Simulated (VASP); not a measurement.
# A VASP study of Cu2O (Cuprite) (PBEsol): structure first, properties next, part 2 of 7

What structure and properties does PBEsol give Cu2O (Cuprite), and how near are they to the measured ones? The start is a cell from a database of measured crystal structures.

VASP 6.6.1, plane waves and PAW; the level of theory is named at each step.

So far. Step 2 (Full relaxation (PBEsol)): It ends with forces that vanish by symmetry and a pressure of -0.04 GPa. The volume lies -2.5 % from that of the database's start, which holds the thermal and zero-point expansion of its experiment. The relaxed cell has a = 4.233 Å (conventional setting).

### 3. Second relaxation

Level of this step: PBEsol; plane waves and PAW (Cu, O) (VASP).

The basis stayed that of the start cell while the cell moved. A rerun from the cell reached resets it; the error of the finite cutoff stays.

INCAR reads:

```
SYSTEM = Cu2O
PREC = Accurate
ENCUT = 520
EDIFF = 1E-06
NELM = 100
ISMEAR = 0
SIGMA = 0.05
LREAL = .FALSE.
ALGO = Normal
GGA = PS
NBANDS = 34
LASPH = .TRUE.
LORBIT = 11
LWAVE = .FALSE.
LCHARG = .FALSE.
KPAR = 4
IBRION = 2
NSW = 60
ISIF = 3
EDIFFG = -0.01
```

POSCAR reads:

```
Cu2O
1.0
    4.2328119204      0.0000000000      0.0000000000
    0.0000000000      4.2328119204      0.0000000000
    0.0000000000      0.0000000000      4.2328119204
Cu O
4 2
Direct
    0.2500000000      0.2500000000      0.2500000000
    0.2500000000      0.7500000000      0.7500000000
    0.7500000000      0.7500000000      0.2500000000
    0.7500000000      0.2500000000      0.7500000000
    0.0000000000      0.0000000000      0.0000000000
    0.5000000000      0.5000000000      0.5000000000
```

KPOINTS reads:

```
Automatic mesh
0
Gamma
5 5 5
0 0 0
```

Potentials, in the order of the species: Cu and O (PBE family, release 64).

Command:

```console
$ mpirun -np 4 vasp_std
```

Output:

```text
[banner, memory and clock lines left out]
running    4 mpi-ranks, on    1 nodes
 distrk:  each k-point on    1 cores,    4 groups
 distr:  one band on    1 cores,    1 groups

 POSCAR found type information on POSCAR CuO
 POSCAR found :  2 types and       6 ions
 [... a notice as in an earlier step ...]

 LDA part: xc-table for (Slater+PW92), standard interpolation
 POSCAR, INCAR and KPOINTS ok, starting setup
 FFT: planning ... GRIDC
 FFT: planning ... GRID_SOFT
 FFT: planning ... GRID
 WAVECAR not read
 entering main loop
       N       E                     dE             d eps       ncg     rms          rms(c)
DAV:   1     0.531202583583E+03    0.53120E+03   -0.25469E+04   680   0.262E+03
DAV:   2     0.539154265707E+02   -0.47729E+03   -0.46188E+03   682   0.476E+02
DAV:   3    -0.308615800787E+02   -0.84777E+02   -0.81674E+02   916   0.225E+02
DAV:   4    -0.362444596271E+02   -0.53829E+01   -0.53051E+01  1034   0.627E+01
DAV:   5    -0.362951071586E+02   -0.50648E-01   -0.50596E-01   928   0.809E+00    0.194E+01
DAV:   6    -0.338347310862E+02    0.24604E+01   -0.70712E+01   874   0.159E+02    0.134E+01
DAV:   7    -0.298963685391E+02    0.39384E+01   -0.16683E+01   870   0.100E+02    0.326E+00
DAV:   8    -0.300030186836E+02   -0.10665E+00   -0.21336E+00   946   0.959E+00    0.159E+00
DAV:   9    -0.299755382273E+02    0.27480E-01   -0.12483E-01   988   0.467E+00    0.833E-01
DAV:  10    -0.299647035778E+02    0.10835E-01   -0.63860E-02   968   0.463E+00    0.279E-01
DAV:  11    -0.299633582383E+02    0.13453E-02   -0.72360E-03  1080   0.111E+00    0.556E-02
DAV:  12    -0.299633313694E+02    0.26869E-04   -0.72949E-04   856   0.279E-01    0.298E-02
DAV:  13    -0.299633316085E+02   -0.23917E-06   -0.21037E-04   912   0.216E-01    0.146E-02
DAV:  14    -0.299633283629E+02    0.32456E-05   -0.21182E-05   894   0.997E-02    0.440E-03
DAV:  15    -0.299633281048E+02    0.25806E-06   -0.69944E-07   428   0.163E-02
   1 F= -.29963328E+02 E0= -.29963328E+02  d E =-.299633E+02
 curvature:   0.00 expect dE= 0.000E+00 dE for cont linesearch  0.000E+00
 trial: gam= 0.00000 g(F)=  0.255E-56 g(S)=  0.292E-04 ort = 0.000E+00 (trialstep = 0.100E+01)
 search vector abs. value=  0.292E-04
 reached required accuracy - stopping structural energy minimisation
```

Elapsed: 6.8 s, on 4 MPI ranks of Intel Xeon 6975P-C (Granite Rapids), shared host; peak memory 0.71 GiB.

From OUTCAR (step 3):

```text
  LATTYP: Found a simple cubic cell.
 ALAT       =     4.2328119204

 Found     10 irreducible k-points:

   ENCUT  =  520.0 eV  38.22 Ry    6.18 a.u.   7.87  7.87  7.87*2*pi/ulx,y,z

   NELECT =      56.0000    total number of electrons

 E-fermi :   5.0447

 k-point     1 :       0.0000    0.0000    0.0000
  band No.  band energies     occupation
    ...
     24       3.2143      2.00000
     25       3.2143      2.00000
     26       4.8266      2.00000
     27       4.8266      2.00000
     28       4.8266      2.00000
     29       5.3757      0.00000
     30       5.9401      0.00000
     31       5.9401      0.00000
     32      12.8457      0.00000
     33      12.8457      0.00000
    ...

 k-point     2 :       0.2000    0.0000    0.0000
  band No.  band energies     occupation
    ...
     24       3.1906      2.00000
     25       3.1906      2.00000
     26       3.6953      2.00000
     27       4.7254      2.00000
     28       4.7254      2.00000
     29       5.7228      0.00000
     30       6.5720      0.00000
     31       7.1395      0.00000
     32      12.2667      0.00000
     33      12.4081      0.00000
    ...

  Total       -0.0348099     -0.0348099     -0.0348099      0.0000000     -0.0000000      0.0000000
  in kB       -0.7354039     -0.7354039     -0.7354039      0.0000000     -0.0000000      0.0000000
  external PRESSURE =      -0.7354039 kB  Pullay stress =       0.0000000 kB

  energy-cutoff  :      520.00
  volume of cell :       75.84
      direct lattice vectors                 reciprocal lattice vectors
     4.232811920  0.000000000  0.000000000     0.236249571  0.000000000  0.000000000
     0.000000000  4.232811920  0.000000000     0.000000000  0.236249571  0.000000000
     0.000000000  0.000000000  4.232811920     0.000000000  0.000000000  0.236249571

 POSITION                                       TOTAL-FORCE (eV/Angst)
 -----------------------------------------------------------------------------------
      1.05820      1.05820      1.05820        -0.000000      0.000000     -0.000000
      1.05820      3.17461      3.17461        -0.000000     -0.000000      0.000000
      3.17461      3.17461      1.05820         0.000000      0.000000     -0.000000
      3.17461      1.05820      3.17461        -0.000000      0.000000      0.000000
      0.00000      0.00000      0.00000         0.000000     -0.000000     -0.000000
      2.11641      2.11641      2.11641         0.000000     -0.000000     -0.000000
 -----------------------------------------------------------------------------------
    total drift:                               -0.000000      0.000000      0.000000

  FREE ENERGIE OF THE ION-ELECTRON SYSTEM (eV)
  ---------------------------------------------------
  free  energy   TOTEN  =       -29.9633281048 eV

  energy  without entropy=      -29.9633281048  energy(sigma->0) =      -29.96332810

 total charge
# of ion       s       p       d       tot
------------------------------------------
    1        0.435   0.344   9.224  10.003
    2        0.435   0.344   9.224  10.003
    3        0.435   0.344   9.224  10.003
    4        0.435   0.344   9.224  10.003
    5        1.539   3.477   0.000   5.016
    6        1.539   3.477   0.000   5.016
--------------------------------------------------
tot          4.818   8.331  36.895  50.043

[... 6 parts as in an earlier step ...]

[... 6 further parts left out ...]
```

CONTCAR:

```
Cu2O
   1.00000000000000
     4.2328119203999997    0.0000000000000000    0.0000000000000000
     0.0000000000000000    4.2328119203999997    0.0000000000000000
     0.0000000000000000    0.0000000000000000    4.2328119203999997
  Cu              O
     4     2
Direct
     0.2500000000000000    0.2500000000000000    0.2500000000000000
     0.2500000000000000    0.7500000000000000    0.7500000000000000
     0.7500000000000000    0.7500000000000000    0.2500000000000000
     0.7500000000000000    0.2500000000000000    0.7500000000000000
     0.0000000000000000    0.0000000000000000    0.0000000000000000
     0.5000000000000000    0.5000000000000000    0.5000000000000000
```

Little changed from the start: no atom moved by 0.005 Å and no cell edge by 0.1 %.

This step gave:

```yaml
free_energy_toten: -29.96 eV
fermi_energy: 5.045 eV
pressure: -0.07354 GPa
scf_cycles_over_all_ionic_steps: 15
gap_on_the_k_mesh: 0.5491 eV
least_direct_gap_on_the_k_mesh: 0.5491 eV
```

It ends with forces that vanish by symmetry and a pressure of -0.07 GPa. The volume moved by under 0.01 %: the run met its threshold at the first step.

### 4. Density, ELF and potential (PBEsol)

The relaxed cell gets a fresh self-consistent run, on a basis set for its own volume, to fix the density and to check the remaining stress.

Edit INCAR of step 3 so:

```diff
@@ -14,7 +14,5 @@
 LWAVE = .FALSE.
-LCHARG = .FALSE.
-KPAR = 4
-IBRION = 2
-NSW = 60
-ISIF = 3
-EDIFFG = -0.01
+LCHARG = .TRUE.
+ISIF = 2
+LELF = .TRUE.
+LVHAR = .TRUE.
```

POSCAR is that of step 3.

KPOINTS is that of step 3.

Command:

```console
$ mpirun -np 4 vasp_std
```

Output:

```text
[banner, memory and clock lines left out]
running    4 mpi-ranks, on    1 nodes
 distrk:  each k-point on    4 cores,    1 groups
 distr:  one band on    1 cores,    4 groups

 POSCAR found type information on POSCAR CuO
 POSCAR found :  2 types and       6 ions
 [... a notice as in an earlier step ...]

 LDA part: xc-table for (Slater+PW92), standard interpolation
|                                                                             |
|           W    W    AA    RRRRR   N    N  II  N    N   GGGG   !!!           |
|           W    W   A  A   R    R  NN   N  II  NN   N  G    G  !!!           |
|           W    W  A    A  R    R  N N  N  II  N N  N  G       !!!           |
|           W WW W  AAAAAA  RRRRR   N  N N  II  N  N N  G  GGG   !            |
|           WW  WW  A    A  R   R   N   NN  II  N   NN  G    G                |
|           W    W  A    A  R    R  N    N  II  N    N   GGGG   !!!           |
|                                                                             |
|     The number of bands has been changed from the values supplied in        |
|     The orbitals not found in the WAVECAR file will be initialized with     |
|     random numbers, which is usually adequate. For correlated               |
|     calculations, however, you should redo the groundstate calculation.     |
|     I found NBANDS = 34. Now, NBANDS = 36.                                  |
|                                                                             |

 POSCAR, INCAR and KPOINTS ok, starting setup
 FFT: planning ... GRIDC
 FFT: planning ... GRID_SOFT
 FFT: planning ... GRID
 WAVECAR not read
 entering main loop
       N       E                     dE             d eps       ncg     rms          rms(c)
DAV:   1     0.537355019989E+03    0.53736E+03   -0.25093E+04   720   0.246E+03
DAV:   2     0.572312930566E+02   -0.48012E+03   -0.45955E+03   720   0.462E+02
DAV:   3    -0.306686367770E+02   -0.87900E+02   -0.83733E+02   964   0.219E+02
DAV:   4    -0.362447270244E+02   -0.55761E+01   -0.55028E+01  1092   0.604E+01
DAV:   5    -0.362952161733E+02   -0.50489E-01   -0.50454E-01  1008   0.772E+00    0.194E+01
DAV:   6    -0.338378542070E+02    0.24574E+01   -0.63097E+01   916   0.150E+02    0.134E+01
DAV:   7    -0.299122722342E+02    0.39256E+01   -0.15549E+01   936   0.952E+01    0.317E+00
DAV:   8    -0.300012213829E+02   -0.88949E-01   -0.18784E+00   952   0.858E+00    0.158E+00
DAV:   9    -0.299753567877E+02    0.25865E-01   -0.11443E-01  1004   0.438E+00    0.831E-01
DAV:  10    -0.299644644364E+02    0.10892E-01   -0.58034E-02  1004   0.431E+00    0.260E-01
DAV:  11    -0.299633546118E+02    0.11098E-02   -0.56230E-03  1080   0.979E-01    0.530E-02
DAV:  12    -0.299633313217E+02    0.23290E-04   -0.63743E-04   900   0.261E-01    0.294E-02
DAV:  13    -0.299633319944E+02   -0.67266E-06   -0.17640E-04   952   0.218E-01    0.147E-02
DAV:  14    -0.299633281751E+02    0.38192E-05   -0.21766E-05   976   0.103E-01    0.323E-03
DAV:  15    -0.299633280535E+02    0.12168E-06   -0.99413E-07   460   0.164E-02
   1 F= -.29963328E+02 E0= -.29963328E+02  d E =-.578185E-15
```

Elapsed: 6.2 s, on 4 MPI ranks; peak memory 0.49 GiB; 16 s of CPU time.

OUTCAR, selected parts (step 4):

```text
 Found     10 irreducible k-points:

   k-points           NKPTS =     10   k-points in BZ     NKDIM =     10   number of bands    NBANDS=     36

   NELECT =      56.0000    total number of electrons

 E-fermi :   5.0902

 k-point     2 :       0.2000    0.0000    0.0000
  band No.  band energies     occupation
    ...
     24       3.1906      2.00000
     25       3.1906      2.00000
     26       3.6953      2.00000
     27       4.7254      2.00000
     28       4.7254      2.00000
     29       5.7228      0.00000
     30       6.5720      0.00000
     31       7.1395      0.00000
     32      12.2667      0.00000
     33      12.4072      0.00000
    ...

 k-point     3 :       0.4000    0.0000    0.0000
  band No.  band energies     occupation
    ...
     24       3.1014      2.00000
     25       3.5073      2.00000
     26       3.5073      2.00000
     27       4.4796      2.00000
     28       4.4796      2.00000
     29       6.6121      0.00000
     30       7.4896      0.00000
     31       8.0582      0.00000
     32      10.0558      0.00000
     33      12.3629      0.00000
    ...

  Total       -0.0366633     -0.0366633     -0.0366633      0.0000000      0.0000000      0.0000000
  in kB       -0.7745598     -0.7745598     -0.7745598      0.0000000      0.0000000      0.0000000
  external PRESSURE =      -0.7745598 kB  Pullay stress =       0.0000000 kB

 POSITION                                       TOTAL-FORCE (eV/Angst)
 -----------------------------------------------------------------------------------
      1.05820      1.05820      1.05820        -0.000000      0.000000      0.000000
      1.05820      3.17461      3.17461        -0.000000      0.000000     -0.000000
      3.17461      3.17461      1.05820         0.000000     -0.000000      0.000000
      3.17461      1.05820      3.17461        -0.000000      0.000000     -0.000000
      0.00000      0.00000      0.00000         0.000000     -0.000000     -0.000000
      2.11641      2.11641      2.11641         0.000000     -0.000000     -0.000000
 -----------------------------------------------------------------------------------
    total drift:                               -0.000000      0.000000      0.000000

  FREE ENERGIE OF THE ION-ELECTRON SYSTEM (eV)
  ---------------------------------------------------
  free  energy   TOTEN  =       -29.9633280535 eV

  energy  without entropy=      -29.9633280535  energy(sigma->0) =      -29.96332805

 total charge
# of ion       s       p       d       tot
------------------------------------------
    1        0.435   0.344   9.224  10.003
    2        0.435   0.344   9.224  10.003
    3        0.435   0.344   9.224  10.003
    4        0.435   0.344   9.224  10.003
    5        1.539   3.478   0.000   5.016
    6        1.539   3.478   0.000   5.016
--------------------------------------------------
tot          4.818   8.331  36.895  50.043

[... 9 parts as in an earlier step ...]

[... 4 further parts left out ...]
```

This step gave:

- SCF cycles: 15
- bands: 36
- Fermi energy: 5.090 eV
- pressure: -0.07746 GPa

Valence electrons inside each PAW sphere by angular momentum. Sphere charges, by row:

```csv
atom,s (e),p (e),d (e),tot (e)
Cu1,0.435,0.344,9.224,10
Cu2,0.435,0.344,9.224,10
Cu3,0.435,0.344,9.224,10
Cu4,0.435,0.344,9.224,10
O5,1.539,3.478,0,5.016
O6,1.539,3.478,0,5.016
```

Valence density in the ac plane at fractional y = 0.250, with atoms of Cu within 0.2 Å of it. It is the smooth field of the valence electrons, not physical close to the nuclei.

Ten steps, logarithmic in the rise over the least value, from '_' (0 e/Å³) to '@' (14 e/Å³), each cell a mean:
```
::....________..::--==--::::
....__________..--**####++::
..____________::++%%@@@@##--
..____________::++%%@@@@##==
..__________..::==##%%%%**--
__________....::::==++++--::
____........::::::::::::....
..::--==--::::::....________
..--**####++::....__________
::++%%@@@@##--..____________
::++%%@@@@##==..____________
::==##%%%%**--..__________..
::::==++++--::__________....
::::::::::....____........::
```
Columns run along a (4.2 Å), rows up along c (4.2 Å). Atoms in or near the plane, at fractional coordinates: Cu at (0.25, 0.25), Cu at (0.75, 0.75).

Electrostatic potential energy in the ac plane at fractional y = 0.250, with atoms of Cu within 0.2 Å of it. With pseudopotentials it is smooth inside the atoms' cores, unlike the true potential.

Ten even steps from '_' (-48 eV) to '@' (3 eV), each cell a mean:
```
@@@@@@@@@@@@@@@@%%##++**##@@
@@@@@@@@@@@@@@@@**--::::==##
@@@@@@@@@@@@@@%%==..____::**
@@@@@@@@@@@@@@%%==..____::++
@@@@@@@@@@@@@@%%++::....--##
@@@@@@@@@@@@@@@@%%++====**%%
@@@@@@@@@@@@@@@@@@%%%%%%@@@@
@@%%##++**##@@@@@@@@@@@@@@@@
@@**--::::==##@@@@@@@@@@@@@@
%%==..____::**@@@@@@@@@@@@@@
%%==..____::++@@@@@@@@@@@@@@
%%++::....--##@@@@@@@@@@@@@@
@@%%++====**%%@@@@@@@@@@@@@@
@@@@%%%%%%@@@@@@@@@@@@@@@@@@
```
Columns run along a (4.2 Å; values clipped at the 3rd and 97th percentile), rows up along c (4.2 Å). Atoms in or near the plane, at fractional coordinates: Cu at (0.25, 0.25), Cu at (0.75, 0.75).

ELF in the ac plane at fractional y = 0.250, with atoms of Cu within 0.2 Å of it. It is the smooth field of the valence electrons, not physical close to the nuclei.

Values, 14 rows by 14 columns, each cell a mean:
```
0.28 0.24 0.15 0.11 0.12 0.13 0.14 0.17 0.20 0.20 0.18 0.16 0.15 0.21
0.18 0.16 0.10 0.07 0.07 0.09 0.13 0.18 0.20 0.13 0.07 0.07 0.13 0.15
0.13 0.11 0.06 0.04 0.04 0.07 0.12 0.18 0.16 0.04 0.01 0.01 0.07 0.16
0.15 0.10 0.05 0.04 0.04 0.07 0.11 0.15 0.14 0.02 0.01 0.01 0.07 0.18
0.16 0.11 0.07 0.05 0.06 0.10 0.15 0.15 0.15 0.06 0.02 0.04 0.13 0.20
0.16 0.13 0.11 0.10 0.11 0.16 0.24 0.23 0.17 0.15 0.14 0.16 0.20 0.20
0.15 0.16 0.16 0.15 0.13 0.18 0.28 0.32 0.23 0.15 0.15 0.18 0.18 0.17
0.17 0.20 0.20 0.18 0.16 0.15 0.21 0.28 0.24 0.15 0.11 0.12 0.13 0.14
0.18 0.20 0.13 0.07 0.07 0.13 0.15 0.18 0.16 0.10 0.07 0.07 0.09 0.13
0.18 0.16 0.04 0.01 0.01 0.07 0.16 0.13 0.11 0.06 0.04 0.04 0.07 0.12
0.15 0.14 0.02 0.01 0.01 0.07 0.18 0.15 0.10 0.05 0.04 0.04 0.07 0.11
0.15 0.15 0.06 0.02 0.04 0.13 0.20 0.16 0.11 0.07 0.05 0.06 0.10 0.15
0.23 0.17 0.15 0.14 0.16 0.20 0.20 0.16 0.13 0.11 0.10 0.11 0.16 0.24
0.32 0.23 0.15 0.15 0.18 0.18 0.17 0.15 0.16 0.16 0.15 0.13 0.18 0.28
```
Columns run along a (4.2 Å), rows up along c (4.2 Å). Atoms in or near the plane, at fractional coordinates: Cu at (0.25, 0.25), Cu at (0.75, 0.75).

In this run the pressure is -0.08 GPa, small enough to go on.

(Continued in part 3 of 7.)

[Lines on the potential files, build, host, timing and source positions are cut from VASP's logs without a mark.]

[Logs are printed without paths, hosts, clocks, repeated set-up lines and the standing remarks that a program may print on its own settings, such as how far it seeks lower states.]

[Hosts, paths, dates, database ids (printed as entryN), source tags and the programs' standing remarks are cut or masked in the printed files.]

[A measured line is paired with the nearest computed mode of its activity, which favours agreement.]

[In band tables of VASP the shares of atoms and orbitals are scaled to a sum of 1 inside the atoms' spheres.]
